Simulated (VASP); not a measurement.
# FeB₂: spin-polarised run without U

FeB₂, P6/mmm (no. 191), 6 atoms in the cell. PBEsol; PAW potentials Fe, B (PBE set).

Form of DFT+U: none; U: none; Moments started: antiparallel.

## Input

INCAR:
```
PREC     = Accurate       # precision mode
ENCUT    = 520            # plane-wave cutoff, eV
EDIFF    = 1E-6           # SCF threshold, eV
NELM     = 200            # most SCF steps
ALGO     = Normal         # electronic algorithm
ISMEAR   = 0              # smearing method
SIGMA    = 0.05           # smearing width, eV
LREAL    = F              # projectors in reciprocal space
LASPH    = T              # aspherical terms in the spheres
LMAXMIX  = 4              # l up to which the mixer works
LORBIT   = 11             # projections on sites
LWAVE    = F              # write WAVECAR
LCHARG   = F              # write CHGCAR
GGA      = PS             # functional
ISPIN    = 2              # spin polarisation
MAGMOM   = 4 -4 0 0 0 0   # initial moments
ISIF     = 2              # what is computed and relaxed
AMIX     = 0.2          
BMIX     = 1E-4         
AMIX_MAG = 0.8          
BMIX_MAG = 1E-4          
```

KPOINTS:
```
k-points
0
Gamma
  8 8 8
```

POSCAR:
```
FeB2
1.0
   -3.0450000000      0.0000000000      0.0000000000
    1.5225000000     -2.6370473545     -3.0350000000
    1.5225000000     -2.6370473545      3.0350000000
Fe B
2 4
Direct
    0.0000000000      0.5000000000      0.5000000000
    0.0000000000      0.0000000000      0.0000000000
    0.3333333333      0.0833333334      0.5833333334
    0.3333333333      0.5833333334      0.0833333334
    0.6666666667      0.9166666667      0.4166666667
    0.6666666667      0.4166666666      0.9166666666
```

Commands:
```
cat potpaw_PBE.64/Fe/POTCAR potpaw_PBE.64/B/POTCAR > POTCAR
mpirun -np 4 vasp_std > vasp.out
```

## Result

- Gap (eV): 0.00
- Largest site moment (muB): 1.57

The moments started antiparallel.

Limits: The cell is the same for all forms and was relaxed for none; one set of starting moments was run, so another spin state or magnetic order may lie lower.

VASP 6.6.1 took 57 s on 4 cores (Intel Xeon Platinum 8488C (Sapphire Rapids)), a shared host.
